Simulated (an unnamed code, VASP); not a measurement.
## PbI2: VASP beside the unnamed code

Aim: how closely do two programs agree when they are given the same cell, functional and k mesh? The cell is taken from a series of runs on this material, whose earlier steps may have relaxed, scaled, displaced or heated it; both programs get it as it stands.

Calculated with unnamed-code development build; plane waves, with VASP 6.6.1 beside it; HSE06.

### 1. The starting structure

Symmetry: P-3m1, No. 164, trigonal system. Conventional cell: a = 4.555 Å, b = 4.555 Å, c = 6.977 Å, α = 90.00°, β = 90.00°, γ = 120.00°. Nearest to Pb lie 6 I at 3.24 Å. Nearest to I lie 3 Pb at 3.24 Å. Farther neighbours and most contacts between anions are not listed.

### 2. The unnamed code: single point, HSE06

The unnamed code runs on its PAW soft_1 files.

With cell and atoms fixed, the geometry can't cause a difference; cores, projectors, grids and the points listed under the comparison can.

Input file input.yaml:

```yaml
crystal:
  lattice:
    - [4.555, 0.0, 0.0]
    - [-2.2775, 3.9447457142, 0.0]
    - [0.0, 0.0, 6.977]
  atoms:
    - { symbol: Pb, position: [0.0, 0.0, 0.0] }
    - { symbol: I, position: [0.6666666667, 0.3333333333, 0.7289241356] }
    - { symbol: I, position: [0.3333333333, 0.6666666667, 0.2710758644] }
kpoints:
  mp_grid: { grid: [4, 4, 2] }
scf:
  occupations: { method: fixed }
hamiltonian:
  xc: hse06
  pseudopotentials: { kind: paw, paw: { folder: soft_1 } }
output:
  efg: { quadrupole_moments_barn: { I: -0.68822 } }
```

Launch:

```console
> dft run input.yaml --threads 4 --pin off --max-ram 8192MiB --backend cpu --events-out ev --progress --plain --runs-dir out
```

Numbers of over 12 decimals in the logs are rounded to 6 here.

Output:

```text
Engine: dft (development build), aarch64-unknown-linux-gnu
Pseudopotentials: kind: paw
Pseudopotential: Pb, paw, valence charge 14, recommended cutoff 420 eV (normal), soft_1/Pb.paw
Pseudopotential: I, paw, valence charge 17, recommended cutoff 420 eV (normal), soft_1/I.paw
Functional definition: HSE06
  parameter a = 0.25
  parameter omega = 0.11/bohr
  exchange = pbe_x - a*pbe_x_sr(omega) + a*exact_x_sr(omega)
  correlation = pbe_c
davidson cushion auto → on  (no smearing: the cushion is to keep the highest requested band from converging to the state above it; pin scf.eigensolver.cushion to override)
Crystal: 3 atoms, lattice volume = 125.365 Å³
Basis set: ecut = 420 eV, 2453 PW (Γ)
Bands: 29, of which v1, the nominal top of the filled ones, is band 24 counted from 1 (23 counted from 0)
Symmetry: 12 space group operations
Space group: P-3m1 (ITA 164), of the structure as read, at distance tolerance 5.0e-5 Å
k-points: 8 of 32
Non-local potential: Pb, projectors of the file, l = 0: 2, l = 1: 2, l = 2: 2, l = 3: 1
Non-local potential: I, projectors of the file, l = 0: 2, l = 1: 2, l = 2: 2, l = 3: 1
PAW form: soft (Blöchl's): semilocal exchange-correlation on the pseudo side does not see the compensation charge
PAW frozen core: Pb, regenerated for the run's functional, and the local potential with it (the file was generated under x = pbe(κ = 0.804, μ = 0.219515), c = pbe(β = 0.066725))
PAW frozen core: I, regenerated for the run's functional, and the local potential with it (the file was generated under x = pbe(κ = 0.804, μ = 0.219515), c = pbe(β = 0.066725))
PAW one-centre angular grid: Pb, 590 points (default); XC on 64 Gauss nodes
PAW one-centre angular grid: I, 590 points (default); XC on 96 Gauss nodes
Initial density: superposition of atomic densities (chi_scale 0.1, normalization cell, long waves kept (reshape's long-wave potential 0.06 eV rms))
Initial wavefunctions: pseudopotential atomic-orbital guess
Functional: x = pbe(κ = 0.804, μ = 0.219515), c = pbe(β = 0.066725), warm-up for x = pbe(κ = 0.804, μ = 0.219515) + 0.25 (exact − pbe) at short range (hse, ω = 0.207870 Å⁻¹), c = pbe(β = 0.066725); HSE06 as pw.x's `hse` composes it (authors' and Libxc's form: `xc: wpbeh`)
iter 1 solved again at ethr=4.96e-4 eV; its pass at ethr=1.00e-1 eV (dr2=2.38e-1 eV) is discarded
SCF iter   1: F=—  HF=-26936.831656 eV  |F-HF|=—  |Δ(HF+E_count)|=         —  Δρ=1.24e-2  dr2=2.67e-1  ethr=4.96e-4  ⟨swp⟩=7.2  Hψ=1440  notcnv=0
preconditioner: auto → none  [insulator: Δε(μ)=2.077 eV  Ē_g=13.530 eV  n_scr=22 (ndim 8)  ℏωp=17.5 eV  f_vac=0.085]
SCF iter   2: F=—  HF=-26936.826357 eV  |F-HF|=—  |Δ(HF+E_count)|=   5.30e-3  Δρ=6.55e-3  dr2=1.42e-1  ethr=4.96e-4  ⟨swp⟩=4.0  Hψ=677  notcnv=0
SCF iter   3: F=—  HF=-26936.808078 eV  |F-HF|=—  |Δ(HF+E_count)|=   1.83e-2  Δρ=3.82e-3  dr2=1.90e-2  ethr=2.96e-4  ⟨swp⟩=4.0  Hψ=606  notcnv=0
iter 4 solved again at ethr=3.55e-6 eV; its pass at ethr=3.95e-5 eV (dr2=1.70e-3 eV) is discarded
SCF iter   4: F=—  HF=-26936.812483 eV  |F-HF|=—  |Δ(HF+E_count)|=   4.40e-3  Δρ=1.37e-3  dr2=1.67e-3  ethr=3.55e-6  ⟨swp⟩=3.9  Hψ=1110  notcnv=0
SCF iter   5: F=-26936.813571 eV  HF=-26936.813528 eV  |F-HF|=4.33e-5  |Δ(HF+E_count)|=   1.04e-3  Δρ=2.81e-4  dr2=4.51e-5  ethr=3.48e-6  ⟨swp⟩=4.0  Hψ=648  notcnv=0
SCF 1 stopped early in 5 iterations: F = -26936.813571 eV  dr2 = 4.51e-5
  greatest PAW one-centre occupation: 0.999 electrons in one spin orbital (limit 2), on the I atom at site 2 (counted from 0), in its partial waves of l = 2
Initial density: handed on by an earlier stage of this run
Initial wavefunctions: those handed on with the density
Functional: x = pbe(κ = 0.804, μ = 0.219515) + 0.25 (exact − pbe) at short range (hse, ω = 0.207870 Å⁻¹), c = pbe(β = 0.066725); HSE06 as pw.x's `hse` composes it (authors' and Libxc's form: `xc: wpbeh`)
Exchange kernel: α = 0.2500, screened, ω = 0.2079 Å⁻¹, Wigner–Seitz truncation, v(0) = 1032.8393 eV·Å³, q-mesh 4×4×2, nearest image of the exchange supercell L = 13.95 Å, pair-density grid 24×24×32, without the augmentation charges, whose exchange is taken in its separable form by FFT convolution over the k-point mesh (sized by the pseudopotential files, 27×27×48 at the most), smooth part of the exact exchange by density-matrix convolution
Frozen-core exchange: fock
iter 1 solved again at ethr=6.09e-5 eV; its pass at ethr=1.00e-1 eV (dr2=2.92e-2 eV) is discarded
SCF iter   1: F=—  HF=-26949.709376 eV  |F-HF|=—  |Δ(HF+E_count)|=         —  Δρ=3.77e-3  dr2=2.76e-2  ethr=6.09e-5  ⟨swp⟩=5.0  Hψ=1246  notcnv=0
preconditioner: auto → none  [insulator: Δε(μ)=2.899 eV  Ē_g=15.034 eV  n_scr=22 (ndim 8)  ℏωp=17.5 eV  f_vac=0.108]
SCF iter   2: F=—  HF=-26949.701950 eV  |F-HF|=—  |Δ(HF+E_count)|=   7.43e-3  Δρ=1.59e-3  dr2=6.99e-3  ethr=5.74e-5  ⟨swp⟩=3.5  Hψ=588  notcnv=0
[...]
SCF 2 stopped early in 5 iterations: F = -26949.700189 eV  dr2 = 5.84e-6
hybrid outer 1: dexx = +6.321e-3 eV
Exchange kernel: α = 0.2500, screened, ω = 0.2079 Å⁻¹, Wigner–Seitz truncation, v(0) = 1032.8393 eV·Å³, q-mesh 4×4×2, nearest image of the exchange supercell L = 13.95 Å, pair-density grid 24×24×32, without the augmentation charges, whose exchange is taken in its separable form by FFT convolution over the k-point mesh (sized by the pseudopotential files, 27×27×48 at the most), smooth part of the exact exchange by density-matrix convolution
Frozen-core exchange: fock
[...]
preconditioner: auto → none  [insulator: Δε(μ)=2.888 eV  Ē_g=15.033 eV  n_scr=22 (ndim 8)  ℏωp=17.5 eV  f_vac=0.111]
[...]
SCF iter   3: F=—  HF=-26949.707182 eV  |F-HF|=—  |Δ(HF+E_count)|=   7.02e-6  Δρ=7.99e-5  dr2=1.88e-5  ethr=1.10e-7  ⟨swp⟩=4.0  Hψ=647  notcnv=0
iter 4 solved again at ethr=1.21e-9 eV; its pass at ethr=3.92e-8 eV (dr2=5.83e-7 eV) is discarded
SCF iter   4: F=—  HF=-26949.707178 eV  |F-HF|=—  |Δ(HF+E_count)|=   4.12e-6  Δρ=2.61e-5  dr2=5.82e-7  ethr=1.21e-9  ⟨swp⟩=3.8  Hψ=1162  notcnv=0
SCF iter   5: F=-26949.707178 eV  HF=-26949.707178 eV  |F-HF|=4.40e-9  |Δ(HF+E_count)|=   4.31e-8  Δρ=4.81e-6  dr2=1.68e-8  ethr=1.21e-9  ⟨swp⟩=3.0  Hψ=547  notcnv=0
SCF 3 converged in 5 iterations: F = -26949.707178 eV  dr2 = 1.68e-8
hybrid outer 2: dexx = +7.909e-5 eV
Exchange kernel: α = 0.2500, screened, ω = 0.2079 Å⁻¹, Wigner–Seitz truncation, v(0) = 1032.8393 eV·Å³, q-mesh 4×4×2, nearest image of the exchange supercell L = 13.95 Å, pair-density grid 24×24×32, without the augmentation charges, whose exchange is taken in its separable form by FFT convolution over the k-point mesh (sized by the pseudopotential files, 27×27×48 at the most), smooth part of the exact exchange by density-matrix convolution
Frozen-core exchange: fock
SCF iter   1: F=—  HF=-26949.707268 eV  |F-HF|=—  |Δ(HF+E_count)|=         —  Δρ=4.73e-5  dr2=3.09e-6  ethr=3.30e-8  ⟨swp⟩=4.0  Hψ=725  notcnv=0
preconditioner: auto → none  [insulator: Δε(μ)=2.886 eV  Ē_g=15.033 eV  n_scr=22 (ndim 8)  ℏωp=17.5 eV  f_vac=0.111]
SCF iter   2: F=—  HF=-26949.707267 eV  |F-HF|=—  |Δ(HF+E_count)|=   9.82e-7  Δρ=1.92e-5  dr2=3.29e-7  ethr=6.44e-9  ⟨swp⟩=3.0  Hψ=537  notcnv=0
iter 3 solved again at ethr=5.86e-11 eV; its pass at ethr=6.85e-10 eV (dr2=2.81e-8 eV) is discarded
SCF iter   3: F=-26949.707267 eV  HF=-26949.707267 eV  |F-HF|=9.37e-9  |Δ(HF+E_count)|=   3.35e-8  Δρ=5.14e-6  dr2=2.79e-8  ethr=5.86e-11  ⟨swp⟩=3.4  Hψ=1177  notcnv=0
SCF 4 converged in 3 iterations: F = -26949.707267 eV  dr2 = 2.79e-8
hybrid outer 3: dexx = +1.274e-6 eV, Δε = 2.02e-3 eV (about 2.93e-4 eV left of the loop's levels)
Exchange kernel: α = 0.2500, screened, ω = 0.2079 Å⁻¹, Wigner–Seitz truncation, v(0) = 1032.8393 eV·Å³, q-mesh 4×4×2, nearest image of the exchange supercell L = 13.95 Å, pair-density grid 24×24×32, without the augmentation charges, whose exchange is taken in its separable form by FFT convolution over the k-point mesh (sized by the pseudopotential files, 27×27×48 at the most), smooth part of the exact exchange by density-matrix convolution
Frozen-core exchange: fock
SCF iter   1: F=—  HF=-26949.707268 eV  |F-HF|=—  |Δ(HF+E_count)|=         —  Δρ=9.63e-6  dr2=1.28e-7  ethr=2.08e-9  ⟨swp⟩=3.6  Hψ=596  notcnv=0
SCF iter   2: F=-26949.707268 eV  HF=-26949.707268 eV  |F-HF|=5.26e-9  |Δ(HF+E_count)|=   2.39e-8  Δρ=4.57e-6  dr2=1.97e-8  ethr=2.68e-10  ⟨swp⟩=4.0  Hψ=594  notcnv=0
SCF 5 converged in 2 iterations: F = -26949.707268 eV  dr2 = 1.97e-8
hybrid outer 4: dexx = +2.403e-8 eV, Δε = 2.89e-4 eV (about 5.42e-5 eV left of the loop's levels)
hybrid SCF converged: 4 outer / 15 inner (+5 warm-up), |dexx| = 2.40e-8 eV, tail = 3.82e-9 eV
Stability not checked: this state was not tested for a lower state beside it, because the functional holds exact exchange (a hybrid, or Hartree-Fock), whose exchange loop this test does not read (fock_operator; see scf.lower_state_search)
Free energy (F): -26949.707268 eV
Frozen-core exchange: fock
Harris-Foulkes:  -26949.707268 eV  (|F-HF|=5.26e-9)
Internal energy: -26949.707268 eV  (E = F + TS)
E sigma→0 (E₀):  -26949.707268 eV
Fermi energy:    4.834634 eV
--- Per-component energies (eV) ---
  E_band       = -963.076911
  E_kinetic    = 608.500343
  E_local      = -5753.582911  (includes V_loc(G=0)·N_el)
  E_nonlocal   = 530.717931
  E_hartree    = 2515.372172
  E_xc         = -339.547748
  E_vxc        = -289.259781  (∫ρ·V_xc dr)
  E_exx        = -131.602886  (= α·E_x^exact, valence–valence)
  E_paw        = -19920.963157  (= ΣΔE_a)
  E_vpaw       = -826.987236  (= ΣTr[D̂ρ^β])
  E_aug_tail   = -0.005036  (compensation charges beyond the density's cutoff)
  E_ewald      = -4458.188489
  E_core_change = -0.407487  (= ΣΔE_core)
  E_smearing   = -0.000000  (= −TS)
  E_closure    = 0.000000  (closes the sum)
  Σ components = -26949.707268   (vs F -26949.707268, Δ=0.00e0)
--- PAW observables at the nuclei: V_zz in 10²¹ V/m², potentials from the cell's mean, atoms counted from 1 ---
  atom   1  Pb V_zz =    +1.543934   η = 0.0000   by run symmetry: allowed
            electrostatic potential = -17489.213128 V   contact ρ = 20230887.115483 e/Å³
  atom   2  I  V_zz =    +2.439617   η = 0.0000   by run symmetry: allowed   C_q = -40.5979 MHz
            electrostatic potential = -8888.199377 V   contact ρ = 1714342.848921 e/Å³
  atom   3  I  V_zz =    +2.439617   η = 0.0000   by run symmetry: allowed   C_q = -40.5979 MHz
            electrostatic potential = -8888.199377 V   contact ρ = 1714342.848921 e/Å³
--- Band table (eV; the first three rows and the last of 8) ---
  k-point 0: bands = [... 20 lower, 3.6422, 3.6805, 3.6805, 3.9153, 7.9998]
  k-point 1: bands = [... 20 lower, 3.4636, 3.9027, 3.9027, 4.8346, 7.7205]
  k-point 2: bands = [... 20 lower, 2.8864, 3.8781, 3.9196, 4.5086, 8.3031]
  k-point 7: bands = [... 20 lower, 2.2424, 3.7032, 3.7261, 4.5407, 8.7337]
  guard bands above this table: 4 of the run's 29 bands. The solve was not asked for them (output.publish_guard_bands: true or output.eigenvalues: true publishes all)
fft plans: ranked — 6 lengths (probe disabled); 26 noted on the structural route
```

Wall time 11 s (4 threads of Arm Neoverse V2, shared host); peak memory 1.2 GiB.

Reading the cycles: dr2 is the Hartree energy of the density residual (eV), the measure of convergence; HF is the Harris–Foulkes estimate of the energy, which meets the free energy F at convergence.

### 3. VASP: single point, HSE06

The same cell, functional and mesh now go to VASP, with its own data sets.

Lines of VASP's logs that name or quote its potential files are left out.

The run reads the wave functions of an earlier VASP run, which isn't shown here.

Input file INCAR:

```
SYSTEM = PbI2
PREC = Accurate
ENCUT = 400
EDIFF = 1E-06
NELM = 100
ISMEAR = 0
SIGMA = 0.01
LREAL = .FALSE.
ALGO = Normal
LHFCALC = .TRUE.
AEXX = 0.25
GGA = PE
HFSCREEN = 0.208
LASPH = .TRUE.
NBANDS = 20
PRECFOCK = Fast
LORBIT = 11
LWAVE = .FALSE.
LCHARG = .FALSE.
KPAR = 4
NCORE = 2
ISIF = 2
```

Input file POSCAR:

```
PbI2
1.0
    4.5550000000      0.0000000000      0.0000000000
   -2.2775000000      3.9447457142      0.0000000000
    0.0000000000      0.0000000000      6.9770000000
Pb I
1 2
Direct
    0.0000000000      0.0000000000      0.0000000000
    0.6666666667      0.3333333333      0.7289241356
    0.3333333333      0.6666666667      0.2710758644
```

Input file KPOINTS:

```
Automatic mesh
0
Gamma
4 4 2
0 0 0
```

The projector-augmented-wave data sets are Pb_d and I (PBE family, release 64).

Launch:

```console
> mpirun -np 8 vasp_std
```

Output:

```text
[banner, memory and clock lines left out]
running    8 mpi-ranks, on    1 nodes
 distrk:  each k-point on    2 cores,    4 groups
 distr:  one band on    2 cores,    1 groups

 POSCAR found type information on POSCAR PbI
 POSCAR found :  2 types and       3 ions
 LDA part: xc-table for (Slater+PW92), standard interpolation
 found WAVECAR, reading the header
 POSCAR, INCAR and KPOINTS ok, starting setup
 FFT: planning ... GRIDC
 FFT: planning ... GRID_SOFT
 FFT: planning ... GRID
 reading WAVECAR
 the WAVECAR file was read successfully
 initial charge from wavefunction
 entering main loop
       N       E                     dE             d eps       ncg     rms          rms(c)
DAV:   1    -0.103175563168E+02   -0.10318E+02   -0.88783E-01   320   0.848E+00    0.482E+00
DAV:   2    -0.103227570362E+02   -0.52007E-02   -0.43506E-02   336   0.131E+00    0.301E+00
DAV:   3    -0.103201005685E+02    0.26565E-02   -0.60481E-03   444   0.589E-01    0.182E+00
DAV:   4    -0.103195330981E+02    0.56747E-03   -0.13695E-03   416   0.252E-01    0.108E+00
DAV:   5    -0.103193778792E+02    0.15522E-03   -0.20937E-04   376   0.115E-01    0.641E-01
DAV:   6    -0.103193188119E+02    0.59067E-04   -0.43252E-05   388   0.560E-02    0.370E-01
DAV:   7    -0.103193021224E+02    0.16690E-04   -0.17471E-05   412   0.298E-02    0.209E-01
DAV:   8    -0.103192984914E+02    0.36310E-05   -0.50375E-06   368   0.154E-02    0.118E-01
DAV:   9    -0.103192981199E+02    0.37156E-06   -0.14623E-06   272   0.840E-03
   1 F= -.10319298E+02 E0= -.10319298E+02  d E =-.786145E-41
```

Hardware: 8 MPI ranks of AMD EPYC 7R43 (Zen 3), shared host.

OUTCAR, selected parts (step 3):

```text
ion  position               nearest neighbor table
   1  0.000  0.000  0.000-   2 3.24   3 3.24   3 3.24   2 3.24   2 3.24   3 3.24
   2  0.667  0.333  0.729-   1 3.24   1 3.24   1 3.24
   3  0.333  0.667  0.271-   1 3.24   1 3.24   1 3.24

  LATTYP: Found a hexagonal cell.
 ALAT       =     4.5550000000
 C/A-ratio  =     1.5317233809

 Subroutine GETGRP returns: Found 12 space group operations
 (whereof 12 operations were pure point group operations)

The static configuration has the point symmetry D_3d.

 Found      8 irreducible k-points:

   k-points           NKPTS =      8   k-points in BZ     NKDIM =     32   number of bands    NBANDS=     20

   dimension x,y,z NGX =    30 NGY =   30 NGZ =   48
   dimension x,y,z NGXF=    60 NGYF=   60 NGZF=   96

   ENCUT  =  400.0 eV  29.40 Ry    5.42 a.u.   7.43  7.43 11.38*2*pi/ulx,y,z

   NELECT =      28.0000    total number of electrons

 k-points in reciprocal lattice and weights: Automatic mesh
   0.00000000  0.00000000  0.00000000       0.031
   0.25000000 -0.00000000  0.00000000       0.188
   0.50000000 -0.00000000  0.00000000       0.094
   0.25000000  0.25000000  0.00000000       0.188
   0.00000000  0.00000000  0.50000000       0.031
   0.25000000 -0.00000000  0.50000000       0.188
   0.50000000 -0.00000000  0.50000000       0.094
   0.25000000  0.25000000  0.50000000       0.188

  exchange ACFDT corr.  =         0.00000000  see jH, gK, PRB 81, 115126

 average (electrostatic) potential at core
       1 -88.4054       2 -88.5983       3 -88.5983

 E-fermi :   2.3355

 k-point     1 :       0.0000    0.0000    0.0000
  band No.  band energies     occupation
    ...
     10       1.0489      2.00000
     11       1.0489      2.00000
     12       1.0868      2.00000
     13       1.0868      2.00000
     14       1.3250      2.00000
     15       5.4016      0.00000
     16       6.2700      0.00000
     17       6.2700      0.00000
     18       9.4457      0.00000
     19      10.3995      0.00000
    ...

 k-point     2 :       0.2500   -0.0000    0.0000
  band No.  band energies     occupation
    ...
     10      -0.0467      2.00000
     11       0.2941      2.00000
     12       1.2865      2.00000
     13       1.3254      2.00000
     14       1.9180      2.00000
     15       5.7057      0.00000
     16       6.4923      0.00000
     17       6.6061      0.00000
     18       8.7478      0.00000
     19      10.0818      0.00000
    ...

 k-point     3 :       0.5000   -0.0000    0.0000
  band No.  band energies     occupation
    ...
     10      -0.5376      2.00000
     11      -0.1113      2.00000
     12       0.3292      2.00000
     13       1.2687      2.00000
     14       1.7712      2.00000
     15       5.7114      0.00000
     16       6.5132      0.00000
     17       7.6101      0.00000
     18       7.9169      0.00000
     19      11.2014      0.00000
    ...

  Total        0.6153856      0.6153856      0.4940910     -0.0000000      0.0000000      0.0000000
  in kB        7.8646935      7.8646935      6.3145352     -0.0000000      0.0000000      0.0000000
  external PRESSURE =       7.3479741 kB  Pullay stress =       0.0000000 kB

  energy-cutoff  :      400.00
  volume of cell :      125.36
      direct lattice vectors                 reciprocal lattice vectors
     4.555000000  0.000000000  0.000000000     0.219538968  0.126750882  0.000000000
    -2.277500000  3.944745714  0.000000000     0.000000000  0.253501765  0.000000000
     0.000000000  0.000000000  6.977000000     0.000000000  0.000000000  0.143328078

 POSITION                                       TOTAL-FORCE (eV/Angst)
 -----------------------------------------------------------------------------------
      0.00000      0.00000      0.00000         0.000000      0.000000      0.000000
      2.27750      1.31492      5.08570        -0.000000      0.000000      0.131788
     -0.00000      2.62983      1.89130        -0.000000      0.000000     -0.131788
 -----------------------------------------------------------------------------------
    total drift:                               -0.000001     -0.000001     -0.000007

  FREE ENERGIE OF THE ION-ELECTRON SYSTEM (eV)
  ---------------------------------------------------
  free  energy   TOTEN  =       -10.3192981199 eV

  energy  without entropy=      -10.3192981199  energy(sigma->0) =      -10.31929812

 total charge
# of ion       s       p       d       tot
------------------------------------------
    1        1.534   0.443   9.842  11.819
    2        1.513   2.850   0.011   4.374
    3        1.513   2.850   0.011   4.374
--------------------------------------------------
tot          4.560   6.143   9.864  20.566

[... 3 further parts left out ...]
```

The run ends at a pressure of 0.73 GPa, with forces up to 0.13 eV/Å.

### 4. Differences

Known differences besides the potentials themselves: exact exchange at q = 0 is treated differently, which shows on coarse meshes; VASP keeps PBE cores, the unnamed code makes them for the functional; fixed occupations in the unnamed code, narrow Gaussian smearing in VASP; the data sets hold 48 valence electrons in the unnamed code (on its PAW soft_1 files) and 28 in VASP; the cutoff is 420 eV in the unnamed code and 400 eV in VASP; VASP takes a coarser grid for exact exchange (PRECFOCK = Fast). Total energies have different zeros and are not compared.

Compared:

```csv
quantity,unnamed code,VASP,difference
gap on the k mesh (eV),2.886,2.877,+0.009
```

A gap on the mesh is an upper bound, since the band edges may lie between its points; neither run holds spin-orbit coupling, which can move the band edges of a compound of Pb.

### 5. What came out

```yaml
difference_in_gap_on_the_k_mesh_single_point_hse06: 0.0086 eV
```

In words: The difference in gap on the k mesh is 0.0086 eV (single point, HSE06), within the 0.08 eV picked in this series as the mark of a large difference. The data sets hold unlike numbers of valence electrons (48 in the unnamed code and 28 in VASP), so part of the differences may come from the potentials. How closely two codes agree says nothing of how well the functional describes the real material.

[Lines on the potential files, build, host, timing and source positions are cut from VASP's logs without a mark.]

[Logs are printed without paths, hosts, clocks, repeated set-up lines and the standing remarks that a program may print on its own settings, such as how far it seeks lower states.]

[Hosts, paths, dates, database ids (printed as entryN), source tags and the programs' standing remarks are cut or masked in the printed files.]

[VASP runs that did not converge can be left out without a line of their own.]
